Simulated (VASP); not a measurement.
# SrFeO3 (Pm-3m) in VASP: further runs

One crystal, SrFeO3, is run at these levels: LDA; tasks: band structure, equation of state.

All numbers are computed with VASP 6.6.1; they aren't measurements. Logs are shortened: lines on timing, memory, paths and dates and some standing lists are left out, and cuts for length are marked.

### 1 Starting point

It takes space group Pm-3m (No. 221, cubic). Conventional cell: a = 3.829 Å, b = 3.829 Å, c = 3.829 Å, α = 90.00°, β = 90.00°, γ = 90.00°. Around Sr (site symmetry m-3m) lie 12 O at 2.71 Å. Fe (site symmetry m-3m) has 6 O at 1.91 Å as nearest neighbours. O (site symmetry 4/mmm) is surrounded by 2 Fe at 1.91 Å.

The cell is a database's computed one.

### 2 Band structure, LDA, collinear spin, ferromagnetic start

Contents of POSCAR:

```
SrFeO3
1.0
    3.8288137933      0.0000000000      0.0000000000
    0.0000000000      3.8288137933      0.0000000000
    0.0000000000      0.0000000000      3.8288137933
Sr Fe O
1 1 3
Direct
    0.0000000000      0.0000000000      0.0000000000
    0.5000000000      0.5000000000      0.5000000000
    0.5000000000      0.5000000000      0.0000000000
    0.5000000000      0.0000000000      0.5000000000
    0.0000000000      0.5000000000      0.5000000000
```

Contents of INCAR.step1:

```
SYSTEM = SrFeO3
PREC     = Accurate       ! precision mode
ENCUT    = 520            ! plane-wave cutoff, eV
EDIFF    = 1E-7           ! SCF threshold, eV
ISMEAR   = -1             ! smearing method
SIGMA    = 0.05           ! smearing width, eV
LREAL    = .FALSE.        ! projectors in reciprocal space
LASPH    = .TRUE.         ! aspherical terms in the spheres
NELM     = 120            ! most SCF steps
ALGO     = Fast           ! electronic algorithm
ISIF     = 2              ! what is computed and relaxed
LWAVE    = .FALSE.        ! write WAVECAR
LCHARG   = .TRUE.         ! write CHGCAR
ISPIN    = 2              ! spin polarisation
MAGMOM   = 0 3 0 0 0      ! initial moments
LORBIT   = 11             ! projections on sites
LMAXMIX  = 4              ! l up to which the mixer works
NELECT   = 36.5
```

Contents of KPOINTS.step1:

```
Automatic mesh
0
G
  5 5 5
  0 0 0
```

Contents of INCAR.step2:

```
SYSTEM = SrFeO3
PREC     = Accurate       ! precision mode
ENCUT    = 520            ! plane-wave cutoff, eV
EDIFF    = 1E-7           ! SCF threshold, eV
ISMEAR   = 0              ! smearing method
SIGMA    = 0.05           ! smearing width, eV
LREAL    = .FALSE.        ! projectors in reciprocal space
LASPH    = .TRUE.         ! aspherical terms in the spheres
NELM     = 120            ! most SCF steps
ALGO     = Fast           ! electronic algorithm
ISIF     = 2              ! what is computed and relaxed
LWAVE    = .FALSE.        ! write WAVECAR
LCHARG   = .FALSE.        ! write CHGCAR
ISPIN    = 2              ! spin polarisation
MAGMOM   = 0 3 0 0 0      ! initial moments
LORBIT   = 11             ! projections on sites
LMAXMIX  = 4              ! l up to which the mixer works
NELECT   = 36.5         
ICHARG   = 11             ! starting density
```

Contents of KPOINTS.step2:

```
path GXMGRX,MR
15
line-mode
reciprocal
 0.0000000000  0.0000000000  0.0000000000  G
 0.0000000000  0.5000000000  0.0000000000  X

 0.0000000000  0.5000000000  0.0000000000  X
 0.5000000000  0.5000000000  0.0000000000  M

 0.5000000000  0.5000000000  0.0000000000  M
 0.0000000000  0.0000000000  0.0000000000  G

 0.0000000000  0.0000000000  0.0000000000  G
 0.5000000000  0.5000000000  0.5000000000  R

 0.5000000000  0.5000000000  0.5000000000  R
 0.0000000000  0.5000000000  0.0000000000  X

 0.5000000000  0.5000000000  0.0000000000  M
 0.5000000000  0.5000000000  0.5000000000  R
```

Potentials or basis: VASP PAW LDA potentials, release 64 (Sr_sv, Fe, O).

Started as:

```
> cat potpaw_LDA.64/Sr_sv/POTCAR potpaw_LDA.64/Fe/POTCAR potpaw_LDA.64/O/POTCAR > POTCAR
> cp INCAR.step1 INCAR
> cp KPOINTS.step1 KPOINTS
> mpirun -np 1 vasp_std > vasp.out
> cp INCAR.step2 INCAR
> cp KPOINTS.step2 KPOINTS
> mpirun -np 1 vasp_std > vasp.out
```

OUTCAR:

```text
SYSTEM = SrFeO3
   PREC = Accurate
   ENCUT = 520
   EDIFF = 1E-7
   ISMEAR = 0
   LREAL = .FALSE.
   LASPH = .TRUE.
   NELM = 120
   ISIF = 2
   ISPIN = 2
   LORBIT = 11
   NELECT = 36.5
   ICHARG = 11

 ion  position               nearest neighbor table
   1  0.000  0.000  0.000-   3 2.71   4 2.71   5 2.71   4 2.71   5 2.71   3 2.71   5 2.71   5 2.71
                             3 2.71   4 2.71   4 2.71   3 2.71   2 3.32   2 3.32   2 3.32   2 3.32
   2  0.500  0.500  0.500-   3 1.91   4 1.91   5 1.91   3 1.91   4 1.91   5 1.91   1 3.32   1 3.32
                             1 3.32   1 3.32   1 3.32   1 3.32   1 3.32   1 3.32
   3  0.500  0.500  0.000-   2 1.91   2 1.91   1 2.71   1 2.71   1 2.71   1 2.71
   4  0.500  0.000  0.500-   2 1.91   2 1.91   1 2.71   1 2.71   1 2.71   1 2.71
   5  0.000  0.500  0.500-   2 1.91   2 1.91   1 2.71   1 2.71   1 2.71   1 2.71

  LATTYP: Found a simple cubic cell.
 ALAT       =     3.8288137933

  Lattice vectors:

 A1 = (   3.8288137933,   0.0000000000,   0.0000000000)
 A2 = (   0.0000000000,   3.8288137933,   0.0000000000)
 A3 = (   0.0000000000,   0.0000000000,   3.8288137933)

Analysis of symmetry for initial positions (statically):
=====================================================================
 Subroutine PRICEL returns:
 Original cell was already a primitive cell.

 Routine SETGRP: Setting up the symmetry group for a
 simple cubic supercell.

 Subroutine GETGRP returns: Found 48 space group operations
 (whereof 48 operations were pure point group operations)
 out of a pool of 48 trial point group operations.

The static configuration has the point symmetry O_h .

Analysis of symmetry for dynamics (positions and initial velocities):
=====================================================================
 Subroutine PRICEL returns:
 Original cell was already a primitive cell.

 Routine SETGRP: Setting up the symmetry group for a
 simple cubic supercell.

 Subroutine GETGRP returns: Found 48 space group operations
 (whereof 48 operations were pure point group operations)
 out of a pool of 48 trial point group operations.

The dynamic configuration has the point symmetry O_h .

Analysis of structural, dynamic, and magnetic symmetry:
=====================================================================
 Subroutine PRICEL returns:
 Original cell was already a primitive cell.

 Routine SETGRP: Setting up the symmetry group for a
 simple cubic supercell.

 Subroutine GETGRP returns: Found 48 space group operations
 (whereof 48 operations were pure point group operations)
 out of a pool of 48 trial point group operations.

The overall configuration has the point symmetry O_h .

 Subroutine INISYM returns: Found 48 space group operations
 (whereof 48 operations are pure point group operations),
 and found     1 'primitive' translations

----------------------------------------------------------------------------------------

                                     Primitive cell

  volume of cell :      56.1297

  direct lattice vectors                    reciprocal lattice vectors
     3.828813793  0.000000000  0.000000000     0.261177496  0.000000000  0.000000000
     0.000000000  3.828813793  0.000000000     0.000000000  0.261177496  0.000000000
     0.000000000  0.000000000  3.828813793     0.000000000  0.000000000  0.261177496

  length of vectors
     3.828813793  3.828813793  3.828813793     0.261177496  0.261177496  0.261177496

  position of ions in fractional coordinates (direct lattice)
     0.000000000  0.000000000  0.000000000
     0.500000000  0.500000000  0.500000000
     0.500000000  0.500000000  0.000000000
     0.500000000  0.000000000  0.500000000
     0.000000000  0.500000000  0.500000000

  ion indices of the primitive-cell ions
   primitive index   ion index
                 1           1
                 2           2
                 3           3
                 4           4
                 5           5

----------------------------------------------------------------------------------------

[... 41 lines left out ...]
   LEPSILON=     F    determine dielectric tensor
   LRPA    =     F    only Hartree local field effects (RPA)
 spin polarized calculation
 RMM-DIIS sequential band-by-band and
 Gauss-broadening in eV      SIGMA  =   0.05
  energy-cutoff  :      520.00
  volume of cell :       56.13
 maximum number of plane-waves:      1532

 number of electron      36.4999972 magnetization       2.5899980

 Free energy of the ion-electron system (eV)
  ---------------------------------------------------
  ext. energy  EPLUGINS =         0.00000000
  ---------------------------------------------------
  free energy    TOTEN  =       -35.94652091 eV

  energy without entropy =      -35.94533277  energy(sigma->0) =      -35.94592684

 E-fermi :   3.9473     XC(G=0): -12.0802

 val. band max:        3.9294418029   @ k =   0.1786   0.5000   0.0000
 cond. band min:       3.9563231307   @ k =   0.0000   0.1786   0.0000
 fundamental gap:      0.0268813278
 Fermi energy:         3.9472877136

 spin component 1

 k-point     1 :       0.0000    0.0000    0.0000
  band No.  band energies     occupation
      1     -29.5963      1.00000
      2     -14.8020      1.00000
      3     -13.1978      1.00000
      4     -13.1978      1.00000
      5     -11.7006      1.00000
      6     -11.7006      1.00000
[... 637 lines left out ...]
     23      11.4651      0.00000
     24      11.8458      0.00000

 [... further k-points ...]

 spin component 2

 k-point     1 :       0.0000    0.0000    0.0000
  band No.  band energies     occupation
      1     -29.5876      1.00000
      2     -14.6339      1.00000
      3     -13.0025      1.00000
      4     -13.0025      1.00000
      5     -11.6877      1.00000
      6     -11.6877      1.00000
[... 637 lines left out ...]
     23      11.4777      0.00000
     24      11.8222      0.00000

 [... further k-points ...]

------------------------ aborting loop because EDIFF is reached ----------------------------------------

  FORCE on cell =-STRESS in cart. coord.  units (eV):
  Direction    XX          YY          ZZ          XY          YZ          ZX
  --------------------------------------------------------------------------------------
  -------------------------------------------------------------------------------------
  Total        3.7203569      3.7203569      3.7203569     -0.0000000      0.0000000     -0.0000000
  in kB      106.1946040    106.1946040    106.1946040     -0.0000000      0.0000000     -0.0000000
  external PRESSURE =     106.1946040 kB  Pullay stress =       0.0000000 kB

 VOLUME and BASIS-vectors are now :
 -----------------------------------------------------------------------------
  energy-cutoff  :      520.00
  volume of cell :       56.13
      direct lattice vectors                 reciprocal lattice vectors
     3.828813793  0.000000000  0.000000000     0.261177496  0.000000000  0.000000000
     0.000000000  3.828813793  0.000000000     0.000000000  0.261177496  0.000000000
     0.000000000  0.000000000  3.828813793     0.000000000  0.000000000  0.261177496

 POSITION                                       TOTAL-FORCE (eV/Angst)
 -----------------------------------------------------------------------------------
      0.00000      0.00000      0.00000         0.000000      0.000000      0.000000
      1.91441      1.91441      1.91441         0.000000      0.000000      0.000000
      1.91441      1.91441      0.00000         0.000000      0.000000      0.000000
      1.91441      0.00000      1.91441         0.000000      0.000000      0.000000
      0.00000      1.91441      1.91441         0.000000      0.000000      0.000000
 -----------------------------------------------------------------------------------
    total drift:                                0.000000      0.000000      0.000000

  FREE ENERGIE OF THE ION-ELECTRON SYSTEM (eV)
  ---------------------------------------------------
  free  energy   TOTEN  =       -35.9465209088 eV

  energy  without entropy=      -35.9453327738  energy(sigma->0) =      -35.94592684

 total charge

# of ion       s       p       d       tot
------------------------------------------
    1        1.995   5.811   0.208   8.014
    2        0.418   0.719   6.133   7.269
    3        1.547   3.512   0.000   5.059
    4        1.547   3.512   0.000   5.059
    5        1.547   3.512   0.000   5.059
--------------------------------------------------
tot          7.053  17.065   6.341  30.459

 magnetization (x)

# of ion       s       p       d       tot
------------------------------------------
    1        0.001   0.007   0.005   0.014
    2        0.011   0.009   2.542   2.562
    3        0.011   0.104   0.000   0.115
    4        0.011   0.104   0.000   0.115
    5        0.011   0.104   0.000   0.115
--------------------------------------------------
tot          0.044   0.328   2.547   2.920
```

Wall time 6.1 min (1 thread of Intel Xeon Platinum 8559C (Emerald Rapids), shared host); peak memory 0.29 GiB.

The run converged, but some of its settings lie outside the range that counts as converged, so its numbers aren't taken as properties of the crystal.

What came out:

```
Band gap along the path : none (metal or under the smearing width)
Net moment              : 2.59 μB per cell
```

Caveat: the cell is charged against a uniform background, so pressure and absolute levels hang on convention; the log is that of the step along the path at fixed density, whose energy, stress, charges and moments have no meaning; a cell with one magnetic atom can't hold antiferromagnetic order, which such compounds often take; semilocal functionals often make such compounds metallic where correlation or magnetic order opens a gap, which also shifts bond lengths.

[end of part 1 of 2]
